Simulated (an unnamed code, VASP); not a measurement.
**BAs: VASP beside the unnamed code**

Aim: how closely do two programs agree when they are given the same cell, functional and k mesh? The cell is taken from a series of runs on this material, whose earlier steps may have relaxed, scaled, displaced or heated it; both programs get it as it stands.

Main program and level: unnamed code; plane waves, with VASP 6.6.1 beside it; PBEsol.

## Step 1: The structure

Symmetry: P6_3mc, No. 186, hexagonal system. Conventional cell: a = 3.391 Å, b = 3.391 Å, c = 5.610 Å, α = 90.00°, β = 90.00°, γ = 120.00°. Nearest to As lie 4 B at 2.08 to 2.10 Å. Nearest to B lie 4 As at 2.08 to 2.10 Å. Farther neighbours are not listed.

## Step 2: unnamed code: dielectric response, PBEsol

The unnamed code runs on its PAW soft_1 files.

The response to a field tests empty states and converges slowly with the mesh.

Contents of input.yaml:

```yaml
crystal:
  lattice:
    - [3.3909340058, 0.0, 0.0]
    - [-1.6954670029, 2.9366349916, 0.0]
    - [0.0, 0.0, 5.609546]
  atoms:
    - { symbol: As, position: [0.6666666667, 0.3333333333, 0.500323] }
    - { symbol: As, position: [0.3333333333, 0.6666666667, 0.000323] }
    - { symbol: B, position: [0.6666666667, 0.3333333333, 0.874676] }
    - { symbol: B, position: [0.3333333333, 0.6666666667, 0.374676] }
kpoints:
  mp_grid: { grid: [8, 8, 4] }
scf:
  occupations: { method: fixed }
hamiltonian:
  xc: pbesol
  pseudopotentials: { kind: paw, paw: { folder: soft_1 }, xc_functional: pbe }
dielectric: {}
```

Run with:

```
$ dft run input.yaml --threads 4 --pin off --max-ram 8192MiB --backend cpu --events-out ev --progress --plain --runs-dir out
```

Numbers of over 12 decimals in the logs are rounded to 6 here.

The program printed:

```text
Engine: dft, aarch64-unknown-linux-gnu
Pseudopotentials: kind: paw
Pseudopotential: As, paw, valence charge 15, recommended cutoff 420 eV (normal), soft_1/As.paw
Pseudopotential: B, paw, valence charge 3, recommended cutoff 420 eV (normal), soft_1/B.paw
Functional definition: PBEsol
  exchange = pbesol_x
  correlation = pbesol_c
Crystal: 4 atoms, lattice volume = 55.859 Å³
Basis set: ecut = 420 eV, 1099 PW (Γ), exchange–correlation on 48×48×80 points (8 copies of the dense FFT grid, shifted against one another)
Bands: 22, of which v1, the nominal top of the filled ones, is band 18 counted from 1 (17 counted from 0)
Symmetry: 12 space group operations
k-points: 78 of 256 (irreducible under 2 space group operations, time reversal used)
Non-local potential: As, projectors of the file, l = 0: 2, l = 1: 2, l = 2: 3, l = 3: 1
Non-local potential: B, projectors of the file, l = 0: 2, l = 1: 2, l = 2: 1
PAW form: soft (Blöchl's): semilocal exchange-correlation on the pseudo side does not see the compensation charge
PAW frozen core: As, regenerated for the run's functional, and the local potential with it (the file was generated under x = pbe(κ = 0.804, μ = 0.219515), c = pbe(β = 0.066725))
PAW frozen core: B, regenerated for the run's functional, and the local potential with it (the file was generated under x = pbe(κ = 0.804, μ = 0.219515), c = pbe(β = 0.066725))
PAW one-centre angular grid: As, 590 points (default); XC on 64 Gauss nodes
PAW one-centre angular grid: B, 110 points (default); XC on 64 Gauss nodes
Initial density: superposition of atomic densities (chi_scale 0.1, normalization cell, long waves kept (reshape's long-wave potential 0.00 eV rms))
Initial wavefunctions: pseudopotential atomic-orbital guess
Functional: x = pbesol(κ = 0.804, μ = 0.123457), c = pbesol(β = 0.046)
SCF iter   1: F=—  HF=-9932.599958 eV  |F-HF|=—  |Δ(HF+E_count)|=         —  Δρ=7.12e-2  dr2=3.60e0  ethr=3.10e-3  ⟨swp⟩=4.7  Hψ=6833  notcnv=0  defer=132
preconditioner: auto → Resta (q_TF=auto, 2.536 Å⁻¹)  ε∞=4.7  [insulator: Δε(μ)=1.630 eV  Ē_g=10.385 eV  n_scr=22 (ndim 8)  ℏωp=19.9 eV  f_vac=0.000  ε∞_Penn≈4.7]
SCF iter   2: F=—  HF=-9931.691311 eV  |F-HF|=—  |Δ(HF+E_count)|=   9.09e-1  Δρ=3.21e-2  dr2=6.51e-1  ethr=3.10e-3  ⟨swp⟩=2.4  Hψ=3095  notcnv=0  defer=61
SCF iter   3: F=—  HF=-9931.503107 eV  |F-HF|=—  |Δ(HF+E_count)|=   1.88e-1  Δρ=8.37e-3  dr2=4.46e-2  ethr=1.81e-3  ⟨swp⟩=2.3  Hψ=2441  notcnv=0  defer=127
SCF iter   4: F=—  HF=-9931.493979 eV  |F-HF|=—  |Δ(HF+E_count)|=   9.13e-3  Δρ=2.52e-3  dr2=5.31e-3  ethr=1.24e-4  ⟨swp⟩=2.0  Hψ=3282  notcnv=0  defer=152
SCF iter   5: F=—  HF=-9931.491930 eV  |F-HF|=—  |Δ(HF+E_count)|=   2.05e-3  Δρ=1.07e-3  dr2=5.12e-4  ethr=1.48e-5  ⟨swp⟩=2.1  Hψ=3284  notcnv=0  defer=154
SCF iter   6: F=—  HF=-9931.492431 eV  |F-HF|=—  |Δ(HF+E_count)|=   5.01e-4  Δρ=1.31e-4  dr2=8.83e-6  ethr=1.42e-6  ⟨swp⟩=2.0  Hψ=2500  notcnv=0  defer=154
SCF iter   7: F=—  HF=-9931.492442 eV  |F-HF|=—  |Δ(HF+E_count)|=   1.09e-5  Δρ=3.10e-5  dr2=4.79e-7  ethr=2.45e-8  ⟨swp⟩=2.0  Hψ=2318  notcnv=0  defer=20
SCF iter   8: F=—  HF=-9931.492443 eV  |F-HF|=—  |Δ(HF+E_count)|=   7.25e-7  Δρ=5.47e-6  dr2=1.38e-8  ethr=1.33e-9  ⟨swp⟩=2.0  Hψ=3078  notcnv=0  defer=3
SCF iter   9: F=—  HF=-9931.492443 eV  |F-HF|=—  |Δ(HF+E_count)|=   1.20e-8  Δρ=7.28e-7  dr2=1.86e-10  ethr=3.83e-11  ⟨swp⟩=2.0  Hψ=2309  notcnv=0  defer=3
SCF iter  10: F=-9931.492443 eV  HF=-9931.492443 eV  |F-HF|=0.00e0  |Δ(HF+E_count)|=  1.20e-10  Δρ=9.34e-8  dr2=3.98e-12  ethr=1.00e-12  ⟨swp⟩=4.3  Hψ=6015  notcnv=0
SCF 1 converged in 10 iterations: F = -9931.492443 eV  dr2 = 3.98e-12
  greatest PAW one-centre occupation: 0.999 electrons in one spin orbital (limit 2), on the As atom at site 1 (counted from 0), in its partial waves of l = 2
NSCF: frozen V_eff on 2 k-points
DFPT response loops at Γ: preconditioner auto → Resta (q_TF=auto, 2.536 Å⁻¹)  ε∞=7.6 (no band partly filled); β = 1.00, the filter's whole step (`scf.mixing.beta` (0.50) is not read by the response loops at its default; to damp them type it under 1.00, their step now; it binds the ground state too); Broyden in place of MSR1
── the response to a field inside a basis, on 10×10×6 k-points: an SCF that follows is theirs, and a resumed run solves both again ──
Bands: 19, of which v1, the nominal top of the filled ones, is band 18 counted from 1 (17 counted from 0)
k-points: 90 of 600 (irreducible under 4 space group operations, time reversal used)
Initial density: handed on by an earlier stage of this run
Initial wavefunctions: pseudopotential atomic-orbital guess (no wavefunctions were taken with the density)
Eigensolver: Dense (90 Hₖ)
SCF iter   1: F=—  HF=-9931.490962 eV  |F-HF|=—  |Δ(HF+E_count)|=         —  Δρ=1.42e-4  dr2=5.06e-6  ethr=1.00e-1
preconditioner: auto → Resta (q_TF=auto, 2.536 Å⁻¹)  ε∞=6.0  [insulator: Δε(μ)=1.243 eV  Ē_g=8.894 eV  n_scr=22 (ndim 8)  ℏωp=19.9 eV  f_vac=0.006  ε∞_Penn≈6.0]
SCF iter   2: F=—  HF=-9931.490963 eV  |F-HF|=—  |Δ(HF+E_count)|=   5.44e-7  Δρ=8.62e-5  dr2=2.01e-6  ethr=1.41e-8
SCF iter   3: F=—  HF=-9931.490963 eV  |F-HF|=—  |Δ(HF+E_count)|=   3.16e-7  Δρ=1.92e-5  dr2=1.41e-7  ethr=5.57e-9
SCF iter   4: F=-9931.490963 eV  HF=-9931.490963 eV  |F-HF|=8.33e-9  |Δ(HF+E_count)|=   3.78e-8  Δρ=4.83e-6  dr2=1.26e-8  ethr=3.92e-10
SCF 1 converged in 4 iterations: F = -9931.490963 eV  dr2 = 1.26e-8
DFPT response loops at Γ: preconditioner auto → Resta (q_TF=auto, 2.536 Å⁻¹)  ε∞=6.9 (no band partly filled); β = 1.00, the filter's whole step (`scf.mixing.beta` (0.50) is not read by the response loops at its default; to damp them type it under 1.00, their step now; it binds the ground state too); Broyden in place of MSR1
SCF converged after 10 iterations
Free energy (F): -9931.492443 eV
Harris-Foulkes:  -9931.492443 eV  (|F-HF|=0.00e0)
Internal energy: -9931.492443 eV  (E = F + TS)
E sigma→0 (E₀):  -9931.492443 eV
Fermi energy:    10.454722 eV
--- Per-component energies (eV) ---
  E_band       = -451.342800
  E_kinetic    = 291.159208
  E_local      = -3959.393156  (includes V_loc(G=0)·N_el)
  E_nonlocal   = -765.835592
  E_hartree    = 2220.663798
  E_xc         = -204.537467
  E_vxc        = -223.810615  (∫ρ·V_xc dr)
  E_paw        = -4094.158569  (= ΣΔE_a)
  E_vpaw       = -234.790205  (= ΣTr[D̂ρ^β])
  E_aug_tail   = -0.000006  (compensation charges beyond the density's cutoff)
  E_ewald      = -3421.352941
  E_core_change = 1.962282  (= ΣΔE_core)
  E_smearing   = -0.000000  (= −TS)
  E_closure    = 0.000000  (closes the sum)
  Σ components = -9931.492443   (vs F -9931.492443, Δ=0.00e0)
--- Band table (eV; the first three rows and the last of 78) ---
  k-point 0: bands = [... 14 lower, 8.4079, 10.0999, 10.4547, 10.4547, 12.4458, 13.1417, 13.1417, 13.4673]
  k-point 1: bands = [... 14 lower, 8.6193, 8.6193, 9.9977, 9.9977, 12.6307, 13.6070, 13.6070, 13.7730]
  k-point 2: bands = [... 14 lower, 9.2096, 9.2096, 9.2096, 9.2096, 13.1535, 13.1535, 14.5529, 14.5529]
  k-point 77: bands = [... 14 lower, 5.2873, 5.2873, 7.4013, 7.4013, 13.2759, 13.2759, 15.7086, 15.7086]
--- Dielectric response (ions clamped): 3 representative field directions + reference, inside a basis on a mesh of 600 k-points (Σ response iterations 12) ---
  ε∞ (high-frequency dielectric tensor):
        9.605733     0.000000    -0.000000
       -0.000000     9.605733     0.000000
       -0.000000     0.000000    10.258663
  Born effective charges Z* (e; rows j = field, columns β = displacement):
    site 0:
         0.42460   -0.00000   -0.00000
        -0.00000    0.42460    0.00000
         0.00000   -0.00000    0.42548
    site 1:
         0.42460   -0.00000   -0.00000
        -0.00000    0.42460   -0.00000
         0.00000    0.00000    0.42548
    site 2:
        -0.42460    0.00000    0.00000
         0.00000   -0.42460   -0.00000
         0.00000    0.00000   -0.42548
    site 3:
        -0.42460    0.00000   -0.00000
         0.00000   -0.42460   -0.00000
        -0.00000    0.00000   -0.42548
  Z* charge neutrality: 1.381e-2 e pre-enforcement
  solved inside a basis spanned on kpoints, on 10×10×6 k-points, its susceptibility summed on 14×14×8: ε∞ is read to err by 4.8e-2, Z* by 2.1e-2 e (field_mesh: kpoints solves on kpoints); Z* is corrected for what the basis lacks
```

Run time: 31 s. Hardware: 4 threads of Arm Neoverse V1, shared host; peak memory 0.76 GiB.

In the SCF lines HF is the Harris–Foulkes energy and dr2 the Hartree energy of the density residual, in eV; the loop may stop once dr2 is under the threshold and the program's other checks hold. Hψ counts applications of the Hamiltonian.

(Part 1 of 2 ends here.)

[Lines on the potential files, build, host, timing and source positions are cut from VASP's logs without a mark.]

[Logs are printed without paths, hosts, clocks, repeated set-up lines and the standing remarks that a program may print on its own settings, such as how far it seeks lower states.]

[Hosts, paths, dates, database ids (printed as entryN), source tags and the programs' standing remarks are cut or masked in the printed files.]

[VASP runs that did not converge can be left out without a line of their own.]
